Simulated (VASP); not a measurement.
# Moments of FeAs (Westerveldite) at several levels of theory, part 2 of 2

How much do the magnetic moments of FeAs (Westerveldite) depend on the functional? The starting structure is a measured crystal structure from the Crystallography Open Database. The reference starts from antiferromagnetic moments, in one pattern that fits into this cell.

VASP 6.6.1.

Results so far: PBEsol 1.26 μB on Fe; LDA 0.97 μB on Fe; PBE 1.33 μB on Fe.

The database entry behind the starting cell differs from later determinations by our own check (old inner coordinates), so it need not match the best structure at ambient conditions.

## (5) Run with r2SCAN

Level of this step: r2SCAN, spin-polarised from an antiferromagnetic start; plane waves and PAW (As, Fe) (VASP).

r2SCAN adds the kinetic-energy density, costs more than a GGA and is run with LASPH.

INCAR

```
SYSTEM = FeAs
PREC = Accurate
ENCUT = 400
EDIFF = 1E-06
NELM = 150
ISMEAR = 1
SIGMA = 0.15
LREAL = .FALSE.
ALGO = Normal
METAGGA = R2SCAN
LASPH = .TRUE.
NBANDS = 38
ISPIN = 2
MAGMOM = 0 0 0 0 3 -3 3 -3
LMAXMIX = 4
LORBIT = 11
LWAVE = .FALSE.
LCHARG = .FALSE.
KPAR = 4
```

POSCAR

```
FeAs
1.0
    5.4390000000      0.0000000000      0.0000000000
    0.0000000000      3.3730000000      0.0000000000
    0.0000000000      0.0000000000      6.0280000000
As Fe
4 4
Direct
    0.3000000000      0.7500000000      0.9200000000
    0.7000000000      0.2500000000      0.0800000000
    0.2000000000      0.2500000000      0.4200000000
    0.8000000000      0.7500000000      0.5800000000
    0.4900000000      0.7500000000      0.3100000000
    0.5100000000      0.2500000000      0.6900000000
    0.0100000000      0.2500000000      0.8100000000
    0.9900000000      0.7500000000      0.1900000000
```

KPOINTS

```
Automatic mesh
0
Gamma
6 10 6
0 0 0
```

The projector-augmented-wave data sets are As and Fe (PBE family, release 64).

On the command line:

```
> mpirun -np 4 vasp_std
```

Output:

```text
[banner, memory and clock lines left out]
running    4 mpi-ranks, on    1 nodes
[...]
[... a notice as in an earlier step ...]

 LDA part: xc-table for (None), standard interpolation
 POSCAR, INCAR and KPOINTS ok, starting setup
[...]
entering main loop
       N       E                     dE             d eps       ncg     rms          rms(c)
DAV:   1     0.311089871991E+03    0.31109E+03   -0.18688E+04 14592   0.124E+03
DAV:   2    -0.909786796614E+02   -0.40207E+03   -0.38376E+03 14592   0.333E+02
DAV:   3    -0.126849384381E+03   -0.35871E+02   -0.33436E+02 17292   0.115E+02
DAV:   4    -0.128607979122E+03   -0.17586E+01   -0.17322E+01 18618   0.250E+01
[...]
DAV:  15    -0.117075899898E+03   -0.34869E-06   -0.39152E-05 21578   0.423E-02    0.114E-02
DAV:  16    -0.117075901332E+03   -0.14337E-05   -0.95740E-06 16992   0.217E-02    0.655E-03
DAV:  17    -0.117075901946E+03   -0.61482E-06   -0.13570E-06  9290   0.986E-03
   1 F= -.11707590E+03 E0= -.11707764E+03  d E =0.521022E-02  mag=    -0.0000
```

Wall time 16 min (4 MPI ranks of AMD EPYC 7R43, shared host); peak memory 1.9 GiB; 64 min of CPU time.

Parts of OUTCAR (step 5):

```text
  Total        2.8223095      0.0067874      0.2533846      0.0000000      0.0000000      0.0000000
  in kB       40.8890086      0.0983350      3.6709805      0.0000000      0.0000000      0.0000000
  external PRESSURE =      14.8861081 kB  Pullay stress =       0.0000000 kB

 POSITION                                       TOTAL-FORCE (eV/Angst)
 -----------------------------------------------------------------------------------
      1.63170      2.52975      5.54576         0.110714     -0.000000      0.138980
      3.80730      0.84325      0.48224        -0.110714      0.000000     -0.138980
      1.08780      0.84325      2.53176        -0.110714      0.000000      0.138980
      4.35120      2.52975      3.49624         0.110714      0.000000     -0.138980
      2.66511      2.52975      1.86868         0.271550      0.000000     -0.741951
      2.77389      0.84325      4.15932        -0.271550      0.000000      0.741951
      0.05439      0.84325      4.88268        -0.271550     -0.000000     -0.741951
      5.38461      2.52975      1.14532         0.271550      0.000000      0.741951
 -----------------------------------------------------------------------------------
    total drift:                                0.000000      0.000000     -0.000000

  FREE ENERGIE OF THE ION-ELECTRON SYSTEM (eV)
  ---------------------------------------------------
  free  energy   TOTEN  =      -117.0759019464 eV

  energy  without entropy=     -117.0811121710  energy(sigma->0) =     -117.07763869

 magnetization (x)
# of ion       s       p       d       tot
------------------------------------------
    1        0.003  -0.023   0.000  -0.020
    2       -0.003   0.023  -0.000   0.020
    3        0.003  -0.023   0.000  -0.020
    4       -0.003   0.023  -0.000   0.020
    5        0.028   0.032   2.000   2.059
    6       -0.028  -0.032  -2.000  -2.059
    7        0.028   0.032   2.000   2.059
    8       -0.028  -0.032  -2.000  -2.059
--------------------------------------------------
tot          0.000   0.000   0.000   0.000

[... 2 parts as in an earlier step ...]

[... 1 further part left out ...]
[key lines of the parts left out:]
E-fermi :   7.2210
```

r2SCAN: the moments inside the Fe spheres have a mean size of 2.06 μB, and the cell carries 0.00 μB, with no gap.

## (6) Run with PBEsol from a ferromagnetic start

Changes to INCAR since step 5:

```diff
@@ -9,7 +9,6 @@
 ALGO = Normal
-METAGGA = R2SCAN
-LASPH = .TRUE.
+GGA = PS
 NBANDS = 38
 ISPIN = 2
-MAGMOM = 0 0 0 0 3 -3 3 -3
+MAGMOM = 0 0 0 0 3 3 3 3
 LMAXMIX = 4
```

POSCAR is that of step 5.

KPOINTS is that of step 5.

On the command line:

```
> mpirun -np 4 vasp_std
```

Output:

```text
[banner, memory and clock lines left out]
running    4 mpi-ranks, on    1 nodes
[...]
[... a notice as in an earlier step ...]

 LDA part: xc-table for (Slater+PW92), standard interpolation
 POSCAR, INCAR and KPOINTS ok, starting setup
[...]
entering main loop
       N       E                     dE             d eps       ncg     rms          rms(c)
DAV:   1     0.357496835104E+03    0.35750E+03   -0.18164E+04 14592   0.120E+03
DAV:   2    -0.291149941123E+02   -0.38661E+03   -0.36821E+03 14592   0.320E+02
DAV:   3    -0.615646772392E+02   -0.32450E+02   -0.29958E+02 17780   0.105E+02
DAV:   4    -0.630241523018E+02   -0.14595E+01   -0.14407E+01 18486   0.222E+01
[...]
DAV:  15    -0.581220626609E+02    0.14047E-04   -0.67647E-05 22036   0.893E-02    0.239E-02
DAV:  16    -0.581220621581E+02    0.50284E-06   -0.12421E-05 17392   0.405E-02    0.146E-02
DAV:  17    -0.581220621432E+02    0.14873E-07   -0.16193E-06  9312   0.173E-02
   1 F= -.58122062E+02 E0= -.58122003E+02  d E =-.176525E-03  mag=     2.6140
```

It took 4.4 min on 4 MPI ranks; peak memory 1.8 GiB; 17 min of CPU time.

Parts of OUTCAR (step 6):

```text
  Total       -7.6745819     -7.1567220     -8.8990235      0.0000000      0.0000000      0.0000000
  in kB     -111.1876794   -103.6850367   -128.9271229      0.0000000      0.0000000      0.0000000
  external PRESSURE =    -114.5999464 kB  Pullay stress =       0.0000000 kB

 POSITION                                       TOTAL-FORCE (eV/Angst)
 -----------------------------------------------------------------------------------
      1.63170      2.52975      5.54576         0.075485      0.000000      0.097444
      3.80730      0.84325      0.48224        -0.075485     -0.000000     -0.097444
      1.08780      0.84325      2.53176        -0.075485     -0.000000      0.097444
      4.35120      2.52975      3.49624         0.075485     -0.000000     -0.097444
      2.66511      2.52975      1.86868         0.399444     -0.000000     -0.490689
      2.77389      0.84325      4.15932        -0.399444     -0.000000      0.490689
      0.05439      0.84325      4.88268        -0.399444     -0.000000     -0.490689
      5.38461      2.52975      1.14532         0.399444      0.000000      0.490689
 -----------------------------------------------------------------------------------
    total drift:                                0.000000      0.000000     -0.000000

  FREE ENERGIE OF THE ION-ELECTRON SYSTEM (eV)
  ---------------------------------------------------
  free  energy   TOTEN  =       -58.1220621432 eV

  energy  without entropy=      -58.1218856184  energy(sigma->0) =      -58.12200330

 magnetization (x)
# of ion       s       p       d       tot
------------------------------------------
    1       -0.002  -0.035  -0.003  -0.041
    2       -0.002  -0.035  -0.003  -0.041
    3       -0.002  -0.035  -0.003  -0.041
    4       -0.002  -0.035  -0.003  -0.041
    5        0.005   0.001   0.708   0.714
    6        0.005   0.001   0.708   0.714
    7        0.005   0.001   0.708   0.714
    8        0.005   0.001   0.708   0.714
--------------------------------------------------
tot          0.009  -0.135   2.817   2.692

[... 2 parts as in an earlier step ...]

[... 1 further part left out ...]
[key lines of the parts left out:]
E-fermi :   6.9767
```

PBEsol from a ferromagnetic start: the moments inside the Fe spheres have a mean size of 0.71 μB, and the cell carries 2.61 μB, with no gap. Against the antiferromagnetic start the energy is +15.1 meV an atom.

## (7) The runs compared

```
                              run  mean size of the moment on Fe (μB)  cell (μB)  gap on the mesh (eV)  core minutes
                           PBEsol                                1.26        0.0                  none          11.4
                              LDA                                0.97        0.0                  none          14.5
                              PBE                                1.33        0.0                  none          14.9
                           r2SCAN                                2.06        0.0                  none          64.0
PBEsol from a ferromagnetic start                                0.71       2.61                  none          17.7
```

Core minutes are wall time times ranks of the run shown, on a shared host.

## (8) Outcome

| Property | Result |
| --- | --- |
| mean size of the moment on Fe, PBEsol | 1.26 μB |
| mean size of the moment on Fe, LDA | 0.97 μB |
| mean size of the moment on Fe, PBE | 1.33 μB |
| mean size of the moment on Fe, r2SCAN | 2.06 μB |
| mean size of the moment on Fe, PBEsol from a ferromagnetic start | 0.71 μB |

**Reading.** From the same magnetic start, the Fe moment of FeAs (Westerveldite) lies between 0.97 μB (LDA) and 2.06 μB (r2SCAN). With PBEsol the antiferromagnetic start ends lower, by 15.1 meV an atom. LASPH is on in some of these runs and off in others, which adds a little to the differences. Orbital moments aren't included. Experiment finds antiferromagnetic order in this phase at low temperature (arxiv:1012.5311), which need not be an order tried here. Moments are counted inside the PAW spheres, so the part between the atoms is missing from them. The magnetic order was set by hand and not searched for; longer or canted orders weren't tried. The orders are compared on one fixed geometry, and relaxing each could change the distance or its sign. Further runs on this material are not shown.

[Lines on the potential files, build, host, timing and source positions are cut from VASP's logs without a mark.]

[Logs are printed without paths, hosts, clocks, repeated set-up lines and the standing remarks that a program may print on its own settings, such as how far it seeks lower states.]

[Hosts, paths, dates, database ids (printed as entryN), source tags and the programs' standing remarks are cut or masked in the printed files.]
